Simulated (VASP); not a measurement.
# BN: the relaxed cell at several levels, part 2 of 3

Aim: relax BN at several levels and hold each cell against experiment. LASPH is on for some levels and off for others; the table marks which. The start is a cell from a database of measured crystal structures.

VASP 6.6.1, plane waves and PAW; the level of theory is named at each step.

So far. Step 2 (Relaxation with PBE): It ends with forces that vanish by symmetry and a pressure of 0.08 GPa. The volume lies +13.4 % from that of the database's start. That is far more than a functional's usual error. The conventional cell has a = 2.512 and c = 7.437 Å.

The database entry behind the starting cell differs from later determinations by our own check (about 0.3 % short, minor phase), so it need not match the best structure at ambient conditions.

## 3. Relaxation with LDA

This step: LDA; plane waves and PAW (B, N) (VASP 6.6.1).

LDA, the lowest rung, knows the local density alone.

INCAR

```
SYSTEM = BN
PREC = Accurate
ENCUT = 560
EDIFF = 1E-06
NELM = 100
ISMEAR = -1
SIGMA = 0.05
LREAL = .FALSE.
ALGO = Normal
GGA = CA
NBANDS = 14
LORBIT = 11
LWAVE = .FALSE.
LCHARG = .FALSE.
KPAR = 2
IBRION = 2
NSW = 60
ISIF = 3
EDIFFG = -0.01
```

POSCAR

```
BN
1.0
    2.4982400000      0.0000000000      0.0000000000
   -1.2491200000      2.1635393048      0.0000000000
    0.0000000000      0.0000000000      6.6357000000
B N
2 2
Direct
    0.3333333333      0.6666666667      0.2500000000
    0.6666666667      0.3333333333      0.7500000000
    0.3333333333      0.6666666667      0.7500000000
    0.6666666667      0.3333333333      0.2500000000
```

KPOINTS

```
Automatic mesh
0
Gamma
10 10 4
0 0 0
```

Potentials, in the order of the species: B and N (PBE family, release 64).

On the command line:

```console
$ mpirun -np 2 vasp_std
```

Output:

```text
[banner, memory and clock lines left out]
running    2 mpi-ranks, on    1 nodes
 distrk:  each k-point on    1 cores,    2 groups
 distr:  one band on    1 cores,    1 groups

 POSCAR found type information on POSCAR B N
 POSCAR found :  2 types and       4 ions
|                                                                             |
|               ----> ADVICE to this user running VASP <----                  |
|                                                                             |
|     You enforced a specific xc type in the INCAR file but a different       |
|     [... a line on the potential file left out ...]
|     I HOPE YOU KNOW WHAT YOU ARE DOING!                                     |
|                                                                             |

 LDA part: xc-table for (Slater(with rela. corr.)+CA(PZ))
 , standard interpolation
 POSCAR, INCAR and KPOINTS ok, starting setup
 FFT: planning ... GRIDC
 FFT: planning ... GRID_SOFT
 FFT: planning ... GRID
 WAVECAR not read
 entering main loop
       N       E                     dE             d eps       ncg     rms          rms(c)
DAV:   1     0.556338580708E+02    0.55634E+02   -0.84222E+03  1176   0.112E+03
DAV:   2    -0.381989382662E+02   -0.93833E+02   -0.84028E+02  1622   0.255E+02
DAV:   3    -0.420326510507E+02   -0.38337E+01   -0.38102E+01  1542   0.533E+01
DAV:   4    -0.420635863527E+02   -0.30935E-01   -0.30923E-01  1386   0.509E+00
DAV:   5    -0.420639476334E+02   -0.36128E-03   -0.36110E-03  1536   0.539E-01    0.111E+01
DAV:   6    -0.387951779331E+02    0.32688E+01   -0.63633E+00  1440   0.202E+01    0.498E+00
DAV:   7    -0.384536722624E+02    0.34151E+00   -0.51397E-01  1476   0.586E+00    0.305E+00
DAV:   8    -0.383481916510E+02    0.10548E+00   -0.28311E-01  1362   0.376E+00    0.452E-01
DAV:   9    -0.383434006295E+02    0.47910E-02   -0.16099E-02  1368   0.105E+00    0.192E-01
DAV:  10    -0.383433812457E+02    0.19384E-04   -0.64082E-04  1446   0.225E-01    0.246E-02
DAV:  11    -0.383433942271E+02   -0.12981E-04   -0.31732E-05  1392   0.479E-02    0.174E-02
DAV:  12    -0.383433941716E+02    0.55548E-07   -0.74533E-06  1356   0.212E-02
   1 F= -.38343394E+02 E0= -.38343394E+02  d E =-.383434E+02
 curvature:   0.00 expect dE= 0.000E+00 dE for cont linesearch  0.000E+00
 trial: gam= 0.00000 g(F)=  0.338E-47 g(S)=  0.106E-01 ort = 0.000E+00 (trialstep = 0.100E+01)
 search vector abs. value=  0.106E-01
 bond charge predicted
       N       E                     dE             d eps       ncg     rms          rms(c)
DAV:   1    -0.383489383493E+02   -0.55441E-02   -0.32494E-01  1320   0.546E+00    0.727E-01
DAV:   2    -0.383395597078E+02    0.93786E-02   -0.18892E-02  1374   0.124E+00    0.249E-01
DAV:   3    -0.383389703899E+02    0.58932E-03   -0.25178E-03  1446   0.385E-01    0.875E-02
DAV:   4    -0.383388105953E+02    0.15979E-03   -0.17163E-04  1464   0.119E-01    0.430E-02
DAV:   5    -0.383387753316E+02    0.35264E-04   -0.47157E-05  1434   0.542E-02    0.157E-02
DAV:   6    -0.383387745804E+02    0.75122E-06   -0.31046E-06  1302   0.169E-02
   2 F= -.38338775E+02 E0= -.38338775E+02  d E =0.461959E-02
[...]
3 F= -.38345254E+02 E0= -.38345254E+02  d E =-.186009E-02
[...]
4 F= -.38345254E+02 E0= -.38345254E+02  d E =-.185967E-02
[...]
5 F= -.38345585E+02 E0= -.38345585E+02  d E =-.331221E-03
[...]
6 F= -.38346481E+02 E0= -.38346481E+02  d E =-.122694E-02
[...]
7 F= -.38347780E+02 E0= -.38347780E+02  d E =-.252586E-02
[...]
8 F= -.38347917E+02 E0= -.38347917E+02  d E =-.266355E-02
 curvature:  -5.54 expect dE=-0.384E-03 dE for cont linesearch -0.376E-03
 ZBRENT: bracketing found
 ZBRENT: interpolating
 opt :  14.0698  next Energy=   -38.348343 (dE=-0.309E-02)
 bond charge predicted
       N       E                     dE             d eps       ncg     rms          rms(c)
DAV:   1    -0.383729980603E+02   -0.25081E-01   -0.71586E-01  1200   0.672E+00    0.743E-01
DAV:   2    -0.383532549401E+02    0.19743E-01   -0.26807E-02  1380   0.151E+00    0.314E-01
DAV:   3    -0.383488809188E+02    0.43740E-02   -0.78628E-03  1458   0.669E-01    0.114E-01
DAV:   4    -0.383483587247E+02    0.52219E-03   -0.93833E-04  1458   0.267E-01    0.383E-02
DAV:   5    -0.383483158223E+02    0.42902E-04   -0.15655E-04  1452   0.103E-01    0.207E-02
DAV:   6    -0.383483115799E+02    0.42424E-05   -0.12494E-05  1482   0.360E-02    0.251E-03
DAV:   7    -0.383483116137E+02   -0.33737E-07   -0.48283E-07   648   0.595E-03
   9 F= -.38348312E+02 E0= -.38348312E+02  d E =-.305777E-02
 curvature:  -6.27 expect dE=-0.281E-04 dE for cont linesearch -0.377E-05
 trial: gam=-0.05082 g(F)=  0.585E-47 g(S)=  0.448E-05 ort = 0.157E-04 (trialstep = 0.351E+01)
 search vector abs. value=  0.394E-05
 reached required accuracy - stopping structural energy minimisation
```

Wall time 22 s (2 MPI ranks of Intel Xeon 6975P-C (Granite Rapids), shared host); peak memory 0.27 GiB.

From OUTCAR (step 3):

```text
 Found     42 irreducible k-points:

   NELECT =      16.0000    total number of electrons

 E-fermi :   3.4992

 k-point     1 :       0.0000    0.0000    0.0000
  band No.  band energies     occupation
    ...
      4      -1.6499      2.00000
      5       1.0159      2.00000
      6       1.0159      2.00000
      7       1.0670      2.00000
      8       1.0670      2.00000
      9       7.5186      0.00000
     10      12.8339      0.00000
     11      13.8950      0.00000
     12      13.8950      0.00000
     13      14.0585      0.00000
    ...

 k-point     2 :       0.1000    0.0000    0.0000
  band No.  band energies     occupation
    ...
      4      -1.4074      2.00000
      5       0.2359      2.00000
      6       0.2849      2.00000
      7       0.6407      2.00000
      8       0.6997      2.00000
      9       7.8641      0.00000
     10      12.6661      0.00000
     11      13.6972      0.00000
     12      13.9767      0.00000
     13      14.6507      0.00000
    ...

  Total        0.0127046      0.0127046     -0.0069556     -0.0000000      0.0000000      0.0000000
  in kB        0.5894553      0.5894553     -0.3227186     -0.0000000      0.0000000      0.0000000
  external PRESSURE =       0.2853974 kB  Pullay stress =       0.0000000 kB

  energy-cutoff  :      560.00
  volume of cell :       34.53
      direct lattice vectors                 reciprocal lattice vectors
     2.491598435  0.000000000  0.000000000     0.401348783  0.231718828 -0.000000000
    -1.245799217  2.157787541  0.000000000     0.000000000  0.463437656 -0.000000000
    -0.000000000  0.000000000  6.422959885    -0.000000000 -0.000000000  0.155691460

 POSITION                                       TOTAL-FORCE (eV/Angst)
 -----------------------------------------------------------------------------------
     -0.00000      1.43853      1.60574        -0.000000      0.000000     -0.000000
      1.24580      0.71926      4.81722         0.000000     -0.000000      0.000000
     -0.00000      1.43853      4.81722         0.000000     -0.000000      0.000000
      1.24580      0.71926      1.60574        -0.000000      0.000000      0.000000
 -----------------------------------------------------------------------------------
    total drift:                                0.000000     -0.000000      0.000000

  FREE ENERGIE OF THE ION-ELECTRON SYSTEM (eV)
  ---------------------------------------------------
  free  energy   TOTEN  =       -38.3483116137 eV

  energy  without entropy=      -38.3483116136  energy(sigma->0) =      -38.34831161

 total charge
# of ion       s       p       d       tot
------------------------------------------
    1        0.739   1.448   0.000   2.188
    2        0.739   1.448   0.000   2.188
    3        1.211   2.795   0.000   4.006
    4        1.211   2.795   0.000   4.006
--------------------------------------------------
tot          3.901   8.486   0.000  12.388

[... 9 parts as in an earlier step ...]

[... 5 further parts left out ...]
```

The bonds form layers, held to each other by dispersion, which LDA lacks; its overbinding stands in for it by accident. The PAW data sets were made with PBE, though LDA sets exist; this is a small mismatch.

The steps of the relaxation:

```
step  energy less that of the first step (eV)  largest force (eV/Å)  pressure (GPa)  volume (Å³)
   1                                   0.0000                0.0000           -2.21        35.87
   2                                   0.0046                0.0000            3.69        35.23
   3                                  -0.0019                0.0000           -0.21        35.64
   4                                  -0.0019                0.0000           -0.17        35.64
   5                                  -0.0022                0.0000           -0.14        35.57
   6                                  -0.0031                0.0000           -0.12        35.36
   7                                  -0.0044                0.0000           -0.05        34.95
   8                                  -0.0045                0.0000            0.14        34.13
   9                                  -0.0049                0.0000            0.03        34.53
```

```
conventional cell, symmetrised  before  after  change
                         a (Å)   2.498  2.492  -0.3 %
                         b (Å)   2.498  2.492  -0.3 %
                         c (Å)   6.636  6.423  -3.2 %
              volume (Å³/atom)    8.97   8.63  -3.7 %
```

Final coordinates:

```xyz
4
Lattice="2.4916 0.0000 0.0000 -1.2458 2.1578 0.0000 0.0000 0.0000 6.4230" Properties=species:S:1:pos:R:3 pbc="T T T"
B     0.0000    1.4385    1.6057
B     1.2458    0.7193    4.8172
N     0.0000    1.4385    4.8172
N     1.2458    0.7193    1.6057
```

Numbers from this step:

* free energy (TOTEN): -38.35 eV
* Fermi energy: 3.499 eV
* pressure: 0.02854 GPa
* least direct gap at k: 0.5, 0, 0
* SCF cycles over all ionic steps: 60
* gap on the k-mesh: 3.993 eV
* least direct gap on the k-mesh: 4.425 eV

It ends at 8.633 Å³/atom, -3.7 % from the start, with 0.03 GPa left. The conventional cell has a = 2.492 and c = 6.423 Å.

## 4. Relaxation with r2SCAN

This step: r2SCAN; plane waves and PAW (B, N) (VASP 6.6.1).

r2SCAN adds the kinetic-energy density, costs more than a GGA and is run with LASPH.

Changes to INCAR since step 3:

```diff
@@ -9,3 +9,4 @@
 ALGO = Normal
-GGA = CA
+METAGGA = R2SCAN
+LASPH = .TRUE.
 NBANDS = 14
```

POSCAR is that of step 3.

KPOINTS is that of step 3.

On the command line:

```console
$ mpirun -np 2 vasp_std
```

Output:

```text
[banner, memory and clock lines left out]
running    2 mpi-ranks, on    1 nodes
[...]
[... a notice as in an earlier step ...]

 LDA part: xc-table for (None), standard interpolation
 POSCAR, INCAR and KPOINTS ok, starting setup
[...]
entering main loop
       N       E                     dE             d eps       ncg     rms          rms(c)
DAV:   1     0.534543370457E+02    0.53454E+02   -0.86317E+03  1176   0.115E+03
DAV:   2    -0.427540777415E+02   -0.96208E+02   -0.86055E+02  1632   0.263E+02
DAV:   3    -0.466703073833E+02   -0.39162E+01   -0.38938E+01  1548   0.549E+01
DAV:   4    -0.467015520165E+02   -0.31245E-01   -0.31232E-01  1400   0.523E+00
[...]
DAV:  11    -0.385936234294E+02   -0.72194E-04   -0.34945E-04  1374   0.175E-01    0.166E-02
DAV:  12    -0.385936340947E+02   -0.10665E-04   -0.24055E-05  1416   0.431E-02    0.514E-03
DAV:  13    -0.385936340339E+02    0.60829E-07   -0.15234E-06  1138   0.110E-02
   1 F= -.38593634E+02 E0= -.38593634E+02  d E =-.385936E+02
[... from here on, the cycles between the ionic steps are left out ...]
   2 F= -.38591624E+02 E0= -.38591624E+02  d E =0.201019E-02
   3 F= -.38594549E+02 E0= -.38594549E+02  d E =-.915442E-03
   4 F= -.38594912E+02 E0= -.38594912E+02  d E =-.362751E-03
   5 F= -.38595813E+02 E0= -.38595813E+02  d E =-.126345E-02
   6 F= -.38596828E+02 E0= -.38596828E+02  d E =-.227838E-02
[...]
reached required accuracy - stopping structural energy minimisation
```

It took 89 s on 2 MPI ranks; peak memory 0.31 GiB.

Parts of OUTCAR (step 4):

```text
  Total        0.0100900      0.0100900      0.0390094      0.0000000     -0.0000000      0.0000000
  in kB        0.4396732      0.4396732      1.6998436      0.0000000     -0.0000000      0.0000000
  external PRESSURE =       0.8597300 kB  Pullay stress =       0.0000000 kB

 POSITION                                       TOTAL-FORCE (eV/Angst)
 -----------------------------------------------------------------------------------
     -0.00000      1.44481      1.69488        -0.000000      0.000000      0.000000
      1.25124      0.72240      5.08465         0.000000     -0.000000      0.000000
     -0.00000      1.44481      5.08465         0.000000     -0.000000      0.000000
      1.25124      0.72240      1.69488        -0.000000      0.000000      0.000000
 -----------------------------------------------------------------------------------
    total drift:                                0.000000     -0.000000      0.000000

  FREE ENERGIE OF THE ION-ELECTRON SYSTEM (eV)
  ---------------------------------------------------
  free  energy   TOTEN  =       -38.5968278579 eV

  energy  without entropy=      -38.5968278579  energy(sigma->0) =      -38.59682786

[... 2 parts as in an earlier step ...]

[... 2 further parts left out ...]
[key lines of the parts left out:]
E-fermi :   2.9769
```

The bonds form layers, held to each other by dispersion, which r2SCAN holds only at short range, so the spacing between them may come out too wide. The PAW data sets were made with PBE, which is usual practice but a small mismatch for other functionals.

Step by step:

```
step  energy less that of the first step (eV)  largest force (eV/Å)  pressure (GPa)  volume (Å³)
   1                                   0.0000                0.0000            1.61        35.87
   2                                   0.0020                0.0000           -2.36        36.34
   3                                  -0.0009                0.0000            0.17        36.03
   4                                  -0.0013                0.0000            0.15        36.11
   5                                  -0.0022                0.0000            0.12        36.33
   6                                  -0.0032                0.0000            0.09        36.77
```

```
conventional cell, symmetrised  before  after  change
                         a (Å)   2.498  2.502  +0.2 %
                         b (Å)   2.498  2.502  +0.2 %
                         c (Å)   6.636  6.780  +2.2 %
              volume (Å³/atom)    8.97   9.19  +2.5 %
```

The relaxed structure:

```xyz
4
Lattice="2.5025 0.0000 0.0000 -1.2512 2.1672 0.0000 0.0000 0.0000 6.7795" Properties=species:S:1:pos:R:3 pbc="T T T"
B     0.0000    1.4448    1.6949
B     1.2512    0.7224    5.0846
N     0.0000    1.4448    5.0846
N     1.2512    0.7224    1.6949
```

It ends at 9.192 Å³/atom, +2.5 % from the start, with 0.09 GPa left. The conventional cell has a = 2.502 and c = 6.780 Å.

(Continued in part 3 of 3.)

[Lines on the potential files, build, host, timing and source positions are cut from VASP's logs without a mark.]

[Logs are printed without paths, hosts, clocks, repeated set-up lines and the standing remarks that a program may print on its own settings, such as how far it seeks lower states.]

[Hosts, paths, dates, database ids (printed as entryN), source tags and the programs' standing remarks are cut or masked in the printed files.]

[A measured line is paired with the nearest computed mode of its activity, which favours agreement.]

[In band tables of VASP the shares of atoms and orbitals are scaled to a sum of 1 inside the atoms' spheres.]
